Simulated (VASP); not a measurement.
# Shielding tensors and field gradients of BaF2 (Frankdicksonite), part 2 of 3

What are the shielding tensors of BaF2 (Frankdicksonite)? The cell is of the fluorite type, one of the forms listed for this formula. The start is a cell from a database of measured crystal structures.

VASP 6.6.1, plane waves and PAW; the level of theory is named at each step.

So far. Step 2 (Ground state): The cell has a gap of 6.76 eV on this mesh and a pressure of +2.4 GPa, which holds the misfit of the given cell and coordinates with this functional, and any error of cutoff, mesh and data sets. Spin-orbit coupling is left out, which can shift or reorder these edges.

## (3) Shielding tensors

This step: chemical shifts by linear response (GIPAW), PBE; plane waves and PAW (Ba_sv, F) (VASP 6.6.1).

LCHIMAG computes the induced currents by linear response. It needs tightly converged orbitals and a cutoff well above the default; LEFG adds the field gradients at no cost.

INCAR reads:

```
SYSTEM = BaF2
PREC = Accurate
ENCUT = 560
EDIFF = 1E-09
NELM = 100
ISMEAR = 0
SIGMA = 0.01
LREAL = .FALSE.
ALGO = Normal
GGA = PE
NBANDS = 18
LWAVE = .FALSE.
LCHARG = .FALSE.
KPAR = 2
LCHIMAG = .TRUE.
LEFG = .TRUE.
DQ = 0.001
ICHIBARE = 1
LNMR_SYM_RED = .TRUE.
```

POSCAR reads:

```
BaF2
1.0
    0.0000000000      3.1000500000      3.1000500000
    3.1000500000      0.0000000000      3.1000500000
    3.1000500000      3.1000500000      0.0000000000
Ba F
1 2
Direct
    0.0000000000      0.0000000000      0.0000000000
    0.7500000000      0.7500000000      0.7500000000
    0.2500000000      0.2500000000      0.2500000000
```

KPOINTS reads:

```
Automatic mesh
0
Gamma
6 6 6
0 0 0
```

The projector-augmented-wave data sets are Ba_sv and F (PBE family, release 64).

Launch:

```
> mpirun -np 2 vasp_std
```

The log of the run:

```text
[... set-up lines as in an earlier step ...]
 entering main loop
       N       E                     dE             d eps       ncg     rms          rms(c)
DAV:   1     0.158171896930E+03    0.15817E+03   -0.13626E+04   576   0.132E+03
DAV:   2    -0.114324449279E+02   -0.16960E+03   -0.16106E+03   742   0.278E+02
DAV:   3    -0.187614413269E+02   -0.73290E+01   -0.73090E+01   706   0.616E+01
DAV:   4    -0.188740031003E+02   -0.11256E+00   -0.11248E+00   752   0.708E+00
DAV:   5    -0.188775294157E+02   -0.35263E-02   -0.35260E-02   706   0.936E-01    0.857E+00
DAV:   6    -0.170838682449E+02    0.17937E+01   -0.81081E+00   594   0.225E+01    0.424E+00
DAV:   7    -0.170823296109E+02    0.15386E-02   -0.33460E-01   634   0.446E+00    0.219E+00
DAV:   8    -0.171003516536E+02   -0.18022E-01   -0.66079E-02   624   0.280E+00    0.315E-01
DAV:   9    -0.171070570763E+02   -0.67054E-02   -0.14070E-02   692   0.841E-01    0.138E-01
DAV:  10    -0.171100412504E+02   -0.29842E-02   -0.37237E-03   608   0.425E-01    0.507E-02
DAV:  11    -0.171100309968E+02    0.10254E-04   -0.48505E-04   720   0.168E-01    0.300E-02
DAV:  12    -0.171100369614E+02   -0.59646E-05   -0.11402E-04   602   0.755E-02    0.252E-03
DAV:  13    -0.171100374641E+02   -0.50267E-06   -0.20483E-06   714   0.113E-02    0.168E-03
DAV:  14    -0.171100379147E+02   -0.45068E-06   -0.15432E-07   618   0.312E-03    0.812E-04
DAV:  15    -0.171100379747E+02   -0.59991E-07   -0.11561E-07   654   0.240E-03    0.486E-04
DAV:  16    -0.171100379760E+02   -0.13006E-08   -0.45999E-09   718   0.521E-04    0.252E-04
DAV:  17    -0.171100379695E+02    0.65293E-08   -0.74329E-10   500   0.225E-04    0.523E-05
DAV:  18    -0.171100379694E+02    0.73669E-10   -0.22781E-11   354   0.398E-05
ion   1
     0.0000000    -0.0000000    -0.0000000     0.0000000     0.0000000     0.0000000
     0.0000600    -0.0000000    -0.0000000     0.0000000     0.0000000     0.0000000
     0.0000826    -0.0000000    -0.0000000     0.0000000     0.0000000     0.0000000
     0.0001137    -0.0000000    -0.0000000     0.0000000     0.0000000     0.0000000
     0.0001566    -0.0000000    -0.0000000     0.0000000     0.0000000     0.0000000

     0.0000000    -0.0000000    -0.0000000    -0.0000000     0.0000000     0.0000000
     0.0000600    -0.0000000    -0.0000000    -0.0000000     0.0000000     0.0000000
     0.0000826    -0.0000000    -0.0000000    -0.0000000     0.0000000     0.0000000
     0.0001137    -0.0000000    -0.0000000    -0.0000000     0.0000000     0.0000000
     0.0001566    -0.0000000    -0.0000000    -0.0000000     0.0000000     0.0000000

ion   2
     0.0000000    -0.0000000    -0.0000000     0.0000000    -0.0000000    -0.0000000
     0.0000310    -0.0000000    -0.0000000     0.0000000    -0.0000000    -0.0000000
     0.0000427    -0.0000000    -0.0000000     0.0000000    -0.0000000    -0.0000000
     0.0000588    -0.0000000    -0.0000000     0.0000000    -0.0000000    -0.0000000
     0.0000810    -0.0000000    -0.0000000     0.0000000    -0.0000000    -0.0000000

     0.0000000    -0.0000000    -0.0000000     0.0000000    -0.0000000    -0.0000000
     0.0000310    -0.0000000    -0.0000000     0.0000000    -0.0000000    -0.0000000
     0.0000427    -0.0000000    -0.0000000     0.0000000    -0.0000000    -0.0000000
     0.0000588    -0.0000000    -0.0000000     0.0000000    -0.0000000    -0.0000000
     0.0000810    -0.0000000    -0.0000000     0.0000000    -0.0000000    -0.0000000

ion   3
     0.0000000    -0.0000000    -0.0000000     0.0000000     0.0000000    -0.0000000
     0.0000310    -0.0000000    -0.0000000     0.0000000     0.0000000    -0.0000000
     0.0000427    -0.0000000    -0.0000000     0.0000000     0.0000000    -0.0000000
     0.0000588    -0.0000000    -0.0000000     0.0000000     0.0000000    -0.0000000
     0.0000810    -0.0000000    -0.0000000     0.0000000     0.0000000    -0.0000000

     0.0000000    -0.0000000    -0.0000000     0.0000000     0.0000000    -0.0000000
     0.0000310    -0.0000000    -0.0000000     0.0000000     0.0000000    -0.0000000
     0.0000427    -0.0000000    -0.0000000     0.0000000     0.0000000    -0.0000000
     0.0000588    -0.0000000    -0.0000000     0.0000000     0.0000000    -0.0000000
     0.0000810    -0.0000000    -0.0000000     0.0000000     0.0000000    -0.0000000

   1 F= -.17110038E+02 E0= -.17110038E+02  d E =-.377128E-69
DAV:   1    -0.227455256066E+03   -0.22746E+03    0.00000E+00     0   0.000E+00
DAV:   2    -0.227455256066E+03    0.00000E+00    0.00000E+00     0   0.000E+00
BDIR= 1  IDIR= 2  IQ= -1
DAV:   1    -0.454909730431E+03   -0.45491E+03   -0.20566E-02   598   0.100E+00
DAV:   2    -0.454909882578E+03   -0.15215E-03   -0.15215E-03   694   0.241E-01
DAV:   3    -0.454909884498E+03   -0.19201E-05   -0.19201E-05   838   0.169E-02
DAV:   4    -0.454909884502E+03   -0.39652E-08   -0.40827E-08   726   0.866E-04
DAV:   5    -0.454909884502E+03   -0.12324E-09   -0.49711E-10   540   0.605E-05
       N       E                     dE             d eps       ncg     rms
RMM:   1    -0.816731846841E+02   -0.81673E+02   -0.10178E+02   917   0.570E+01
RMM:   2    -0.841229917757E+02   -0.24498E+01   -0.69635E+00  1120   0.824E+00
RMM:   3    -0.842538253557E+02   -0.13083E+00   -0.13139E-01  1087   0.128E+00
RMM:   4    -0.842597035345E+02   -0.58782E-02   -0.16075E-02  1136   0.309E-01
RMM:   5    -0.842600290453E+02   -0.32551E-03   -0.37088E-04  1127   0.557E-02
RMM:   6    -0.842600457101E+02   -0.16665E-04   -0.48020E-05  1105   0.146E-02
RMM:   7    -0.842600465102E+02   -0.80014E-06   -0.61516E-07  1057   0.250E-03
RMM:   8    -0.842600465303E+02   -0.20104E-07   -0.48729E-08   997   0.635E-04
RMM:   9    -0.842600465319E+02   -0.15589E-08   -0.23998E-09   789   0.153E-04
RMM:  10    -0.842600465320E+02   -0.72887E-10   -0.13329E-10   573   0.631E-05
BDIR= 1  IDIR= 2  IQ=  0
DAV:   1    -0.454910496331E+03   -0.45491E+03   -0.64532E-12   312   0.159E-05
DAV:   2    -0.454910496331E+03    0.92371E-10   -0.20964E-12   308   0.505E-06
       N       E                     dE             d eps       ncg     rms
RMM:   1    -0.816583224156E+02   -0.81658E+02   -0.10171E+02   917   0.570E+01
RMM:   2    -0.841061070756E+02   -0.24478E+01   -0.69667E+00  1120   0.824E+00
RMM:   3    -0.842368263671E+02   -0.13072E+00   -0.13103E-01  1078   0.128E+00
RMM:   4    -0.842426916344E+02   -0.58653E-02   -0.16062E-02  1113   0.308E-01
RMM:   5    -0.842430165548E+02   -0.32492E-03   -0.37130E-04  1088   0.555E-02
RMM:   6    -0.842430330482E+02   -0.16493E-04   -0.47509E-05  1043   0.144E-02
RMM:   7    -0.842430338389E+02   -0.79072E-06   -0.60496E-07   982   0.246E-03
[...]
RLQ:   8    -0.120692311391E+01   -0.24126E-08   -0.58291E-09   647   0.163E-04
RLQ:   9    -0.120692311402E+01   -0.10803E-09   -0.13081E-10   487   0.610E-05
BDIR= 3  IDIR= 1  IQ= -1
DAV:   1    -0.454911932236E+03   -0.45491E+03   -0.20801E-02   596   0.100E+00
DAV:   2    -0.454912100091E+03   -0.16785E-03   -0.16785E-03   704   0.244E-01
DAV:   3    -0.454912103268E+03   -0.31772E-05   -0.31772E-05   812   0.195E-02
DAV:   4    -0.454912103306E+03   -0.38081E-07   -0.38175E-07   734   0.134E-03
DAV:   5    -0.454912103307E+03   -0.18900E-09   -0.16572E-09   584   0.967E-05
       N       E                     dE             d eps       ncg     rms
RMM:   1    -0.800923859804E+02   -0.80092E+02   -0.93254E+01   956   0.569E+01
RMM:   2    -0.824849711530E+02   -0.23926E+01   -0.81799E+00  1129   0.861E+00
RMM:   3    -0.826327981989E+02   -0.14783E+00   -0.15128E-01  1111   0.137E+00
RMM:   4    -0.826406264241E+02   -0.78282E-02   -0.23068E-02  1167   0.355E-01
RMM:   5    -0.826409695295E+02   -0.34311E-03   -0.28534E-04  1136   0.526E-02
RMM:   6    -0.826409825663E+02   -0.13037E-04   -0.41147E-05  1130   0.134E-02
RMM:   7    -0.826409831787E+02   -0.61244E-06   -0.62622E-07  1090   0.257E-03
RMM:   8    -0.826409832023E+02   -0.23554E-07   -0.62696E-08  1040   0.654E-04
RMM:   9    -0.826409832036E+02   -0.13183E-08   -0.17681E-09   810   0.139E-04
RMM:  10    -0.826409832037E+02   -0.53703E-10   -0.83642E-11   572   0.595E-05
BDIR= 3  IDIR= 1  IQ=  0
DAV:   1    -0.454910496331E+03   -0.45491E+03   -0.64377E-12   312   0.159E-05
DAV:   2    -0.454910496331E+03    0.76682E-10   -0.29208E-12   308   0.505E-06
       N       E                     dE             d eps       ncg     rms
RMM:   1    -0.800851909980E+02   -0.80085E+02   -0.93218E+01   956   0.569E+01
RMM:   2    -0.824765637580E+02   -0.23914E+01   -0.81804E+00  1129   0.861E+00
RMM:   3    -0.826245186907E+02   -0.14795E+00   -0.15141E-01  1098   0.137E+00
RMM:   4    -0.826323530163E+02   -0.78343E-02   -0.23113E-02  1140   0.355E-01
RMM:   5    -0.826326925623E+02   -0.33955E-03   -0.28080E-04  1101   0.519E-02
RMM:   6    -0.826327051617E+02   -0.12599E-04   -0.40107E-05  1072   0.131E-02
RMM:   7    -0.826327057666E+02   -0.60496E-06   -0.63150E-07   999   0.257E-03
RMM:   8    -0.826327057910E+02   -0.24372E-07   -0.64062E-08   999   0.660E-04
RMM:   9    -0.826327057923E+02   -0.13369E-08   -0.16736E-09   784   0.136E-04
RMM:  10    -0.826327057924E+02   -0.45887E-10   -0.56720E-11   549   0.567E-05
BDIR= 3  IDIR= 1  IQ=  1
DAV:   1    -0.454908698932E+03   -0.45491E+03   -0.20802E-02   596   0.100E+00
DAV:   2    -0.454908866930E+03   -0.16800E-03   -0.16800E-03   704   0.244E-01
DAV:   3    -0.454908870112E+03   -0.31822E-05   -0.31822E-05   818   0.194E-02
DAV:   4    -0.454908870150E+03   -0.37811E-07   -0.37808E-07   742   0.131E-03
DAV:   5    -0.454908870150E+03   -0.14046E-09   -0.15429E-09   570   0.931E-05
       N       E                     dE             d eps       ncg     rms
RMM:   1    -0.800774710521E+02   -0.80077E+02   -0.93182E+01   956   0.569E+01
RMM:   2    -0.824675888876E+02   -0.23901E+01   -0.81809E+00  1129   0.860E+00
RMM:   3    -0.826156698020E+02   -0.14808E+00   -0.15153E-01  1111   0.137E+00
RMM:   4    -0.826235050431E+02   -0.78352E-02   -0.23104E-02  1167   0.354E-01
RMM:   5    -0.826238463559E+02   -0.34131E-03   -0.28615E-04  1136   0.522E-02
RMM:   6    -0.826238590325E+02   -0.12677E-04   -0.40209E-05  1129   0.132E-02
RMM:   7    -0.826238596413E+02   -0.60879E-06   -0.64179E-07  1091   0.259E-03
RMM:   8    -0.826238596662E+02   -0.24970E-07   -0.66511E-08  1043   0.669E-04
RMM:   9    -0.826238596676E+02   -0.13846E-08   -0.17945E-09   809   0.139E-04
RMM:  10    -0.826238596677E+02   -0.53419E-10   -0.82580E-11   572   0.585E-05
BDIR= 3  IDIR= 2  IQ= -1
DAV:   1    -0.454909730431E+03   -0.45491E+03   -0.20566E-02   598   0.100E+00
DAV:   2    -0.454909882578E+03   -0.15215E-03   -0.15215E-03   694   0.241E-01
DAV:   3    -0.454909884498E+03   -0.19201E-05   -0.19201E-05   838   0.169E-02
DAV:   4    -0.454909884502E+03   -0.41229E-08   -0.40826E-08   726   0.866E-04
DAV:   5    -0.454909884502E+03   -0.52069E-10   -0.49780E-10   540   0.605E-05
       N       E                     dE             d eps       ncg     rms
RMM:   1    -0.805060633620E+02   -0.80506E+02   -0.95410E+01   940   0.570E+01
RMM:   2    -0.829194341213E+02   -0.24134E+01   -0.80121E+00  1113   0.855E+00
RMM:   3    -0.830667510313E+02   -0.14732E+00   -0.14146E-01  1096   0.137E+00
RMM:   4    -0.830750122105E+02   -0.82612E-02   -0.24873E-02  1157   0.366E-01
RMM:   5    -0.830753466933E+02   -0.33448E-03   -0.25906E-04  1130   0.516E-02
RMM:   6    -0.830753592259E+02   -0.12533E-04   -0.37345E-05  1108   0.134E-02
RMM:   7    -0.830753599088E+02   -0.68284E-06   -0.57003E-07  1060   0.250E-03
RMM:   8    -0.830753599336E+02   -0.24870E-07   -0.69238E-08  1032   0.672E-04
RMM:   9    -0.830753599350E+02   -0.13790E-08   -0.15499E-09   806   0.133E-04
RMM:  10    -0.830753599351E+02   -0.39478E-10   -0.54989E-11   554   0.566E-05
BDIR= 3  IDIR= 2  IQ=  0
DAV:   1    -0.454910496331E+03   -0.45491E+03   -0.61173E-12   312   0.159E-05
DAV:   2    -0.454910496331E+03    0.16007E-09   -0.16036E-12   308   0.505E-06
       N       E                     dE             d eps       ncg     rms
RMM:   1    -0.805208532850E+02   -0.80521E+02   -0.95474E+01   940   0.570E+01
RMM:   2    -0.829364395595E+02   -0.24156E+01   -0.80119E+00  1113   0.855E+00
RMM:   3    -0.830836310230E+02   -0.14719E+00   -0.14134E-01  1082   0.137E+00
RMM:   4    -0.830918849438E+02   -0.82539E-02   -0.24857E-02  1123   0.366E-01
RMM:   5    -0.830922172577E+02   -0.33231E-03   -0.25366E-04  1096   0.513E-02
RMM:   6    -0.830922296954E+02   -0.12438E-04   -0.37195E-05  1052   0.133E-02
RMM:   7    -0.830922303750E+02   -0.67966E-06   -0.56217E-07   993   0.249E-03
RMM:   8    -0.830922303995E+02   -0.24529E-07   -0.67828E-08   986   0.667E-04
RMM:   9    -0.830922304009E+02   -0.13644E-08   -0.15176E-09   781   0.132E-04
RMM:  10    -0.830922304010E+02   -0.41098E-10   -0.59986E-11   534   0.563E-05
BDIR= 3  IDIR= 2  IQ=  1
DAV:   1    -0.454910898423E+03   -0.45491E+03   -0.20565E-02   598   0.100E+00
DAV:   2    -0.454911050485E+03   -0.15206E-03   -0.15206E-03   694   0.242E-01
DAV:   3    -0.454911052403E+03   -0.19179E-05   -0.19179E-05   832   0.170E-02
DAV:   4    -0.454911052407E+03   -0.45162E-08   -0.44581E-08   718   0.892E-04
DAV:   5    -0.454911052408E+03   -0.87880E-10   -0.61829E-10   554   0.639E-05
       N       E                     dE             d eps       ncg     rms
RMM:   1    -0.805351240712E+02   -0.80535E+02   -0.95539E+01   940   0.570E+01
RMM:   2    -0.829528293693E+02   -0.24177E+01   -0.80110E+00  1113   0.856E+00
RMM:   3    -0.830998993305E+02   -0.14707E+00   -0.14121E-01  1099   0.137E+00
RMM:   4    -0.831081442773E+02   -0.82449E-02   -0.24828E-02  1163   0.366E-01
RMM:   5    -0.831084757400E+02   -0.33146E-03   -0.25278E-04  1127   0.512E-02
RMM:   6    -0.831084881013E+02   -0.12361E-04   -0.36988E-05  1112   0.133E-02
RMM:   7    -0.831084887717E+02   -0.67040E-06   -0.54956E-07  1060   0.245E-03
RMM:   8    -0.831084887951E+02   -0.23379E-07   -0.64839E-08  1030   0.653E-04
RMM:   9    -0.831084887964E+02   -0.13140E-08   -0.15434E-09   807   0.132E-04
RMM:  10    -0.831084887965E+02   -0.41098E-10   -0.59907E-11   557   0.570E-05
       N       E                     dE             d eps       ncg     rms
RLQ:   1    -0.112977438539E+01   -0.11298E+01   -0.19288E+00   886   0.667E+00
RLQ:   2    -0.116610103354E+01   -0.36327E-01   -0.51500E-02   961   0.838E-01
RLQ:   3    -0.116832580551E+01   -0.22248E-02   -0.36343E-03   977   0.159E-01
RLQ:   4    -0.116844948155E+01   -0.12368E-03   -0.25085E-04   954   0.389E-02
RLQ:   5    -0.116845704604E+01   -0.75645E-05   -0.13347E-05   858   0.821E-03
RLQ:   6    -0.116845756418E+01   -0.51814E-06   -0.12868E-06   760   0.216E-03
RLQ:   7    -0.116845758691E+01   -0.22727E-07   -0.37869E-08   688   0.435E-04
RLQ:   8    -0.116845758782E+01   -0.90905E-09   -0.14788E-09   561   0.120E-04
```

The job ended after 3.3 min (2 MPI ranks of Intel Xeon Platinum 8259CL at 2.50GHz (Skylake/Cascade Lake), shared host; peak memory 0.57 GiB).

From OUTCAR (step 3):

```text
The static configuration has the point symmetry O_h .

 Found     16 irreducible k-points:

   k-points           NKPTS =     16   k-points in BZ     NKDIM =     16   number of bands    NBANDS=     18

   ENCUT  =  560.0 eV  41.16 Ry    6.42 a.u.   8.46  8.46  8.46*2*pi/ulx,y,z

   NELECT =      24.0000    total number of electrons

  Total        0.8813793      0.8813793      0.8813793      0.0000000     -0.0000000      0.0000000
  in kB       23.6993990     23.6993990     23.6993990      0.0000000     -0.0000000      0.0000000
  external PRESSURE =      23.6993990 kB  Pullay stress =       0.0000000 kB

  energy-cutoff  :      560.00
  volume of cell :       59.58
      direct lattice vectors                 reciprocal lattice vectors
     0.000000000  3.100050000  3.100050000    -0.161287721  0.161287721  0.161287721
     3.100050000  0.000000000  3.100050000     0.161287721 -0.161287721  0.161287721
     3.100050000  3.100050000  0.000000000     0.161287721  0.161287721 -0.161287721

 POSITION                                       TOTAL-FORCE (eV/Angst)
 -----------------------------------------------------------------------------------
      0.00000      0.00000      0.00000        -0.000000     -0.000000     -0.000000
      4.65008      4.65008      4.65008        -0.000000     -0.000000     -0.000000
      1.55002      1.55002      1.55002         0.000000      0.000000      0.000000
 -----------------------------------------------------------------------------------
    total drift:                                0.000000      0.000000      0.000000

 Electric field gradients after diagonalization (V/A^2)
 (convention: |V_zz| > |V_xx| > |V_yy|)
----------------------------------------------------------------------
 ion       V_xx      V_yy      V_zz     asymmetry (V_yy - V_xx)/ V_zz
----------------------------------------------------------------------
   1      -0.000    -0.000     0.000       0.000
   2       0.004     0.004    -0.007       0.000
   3       0.004     0.004    -0.007       0.000
----------------------------------------------------------------------

  ORBITAL MAGNETIC SUSCEPTIBILITY, excluding core contribution
 -------------------------------------------------------------
  Approximate magnetic susceptibility, pGv (10^-6 cm^3/mole)
     1        -41.274488          0.000000          0.000000
     2          0.000000        -41.274488         -0.000000
     3          0.000000          0.000000        -41.274488
 -------------------------------------------------------------
  Approximate magnetic susceptibility, vGv (10^-6 cm^3/mole)
     1        -37.573774          0.000000          0.000000
     2          0.000000        -37.573774          0.000000
     3         -0.000000         -0.000000        -37.573774

  CSA tensor (J. Mason, Solid State Nucl. Magn. Reson. 2, 285 (1993))
  for chemical shielding  (including the isotropic core contribution)

  BDIR labels direction of applied magnetic field (i.e. B0)
  For BDIR==1, B0 along x-axis, etc.
  Induced field listed along cartesian directions for each BDIR
 ------------------------------------------------------------------------------------------
                 EXCLUDING G=0 CONTRIBUTION              INCLUDING G=0 CONTRIBUTION
 ------------------------------------------------------------------------------------------
  ion  BDIR            X           Y           Z                X           Y           Z
          (   iso_shield        span        skew ) (   iso_shield        span        skew )
 ------------------------------------------------------------------------------------------
    1     1    5224.2930      0.0000     -0.0000        5236.4809      0.0000     -0.0000
          2      -0.0000   5224.2930      0.0000          -0.0000   5236.4809      0.0000
          3       0.0000      0.0000   5224.2930           0.0000      0.0000   5236.4809
          (    5224.2930      0.0000      0.0000 ) (    5236.4809      0.0000      0.0000 )

    2     1     142.5583     -0.0000      0.0000         154.7462     -0.0000      0.0000
          2      -0.0000    142.5583      0.0000          -0.0000    154.7462      0.0000
          3      -0.0000      0.0000    142.5583          -0.0000      0.0000    154.7462
          (     142.5583      0.0000      0.0000 ) (     154.7462      0.0000      0.0000 )

    3     1     142.5583     -0.0000     -0.0000         154.7462     -0.0000     -0.0000
          2       0.0000    142.5583      0.0000           0.0000    154.7462      0.0000
          3      -0.0000      0.0000    142.5583          -0.0000      0.0000    154.7462
          (     142.5583      0.0000      0.0000 ) (     154.7462      0.0000      0.0000 )
 ------------------------------------------------------------------------------------------

[... 4 parts as in an earlier step ...]

[... 2 further parts left out ...]
```

Spin-orbit coupling is left out, which changes shieldings on and beside heavy atoms by much.

This step gave:

```
Fermi energy                   : -1.961 eV
pressure                       : 2.370 GPa
gap on the k-mesh              : 6.775 eV
least direct gap on the k-mesh : 6.840 eV
```

Valence and core; the G = 0 term is that of a spherical sample. NMR shielding, by row:

```
atom  isotropic shielding (ppm)  span (ppm)  skew  isotropic shielding without the G = 0 term (ppm)
 Ba1                       5236           0     -                                              5224
  F2                      154.7           0     -                                             142.6
  F3                      154.7           0     -                                             142.6
```

Electric field gradients, by row:

```
atom  Vxx (V/Å²)  Vyy (V/Å²)  Vzz (V/Å²)  asymmetry
 Ba1           0           0           0          -
  F2       0.004       0.004      -0.007          -
  F3       0.004       0.004      -0.007          -
```

[end of part 2 of 3]

[Lines on the potential files, build, host, timing and source positions are cut from VASP's logs without a mark.]

[Logs are printed without paths, hosts, clocks, repeated set-up lines and the standing remarks that a program may print on its own settings, such as how far it seeks lower states.]

[Hosts, paths, dates, database ids (printed as entryN), source tags and the programs' standing remarks are cut or masked in the printed files.]
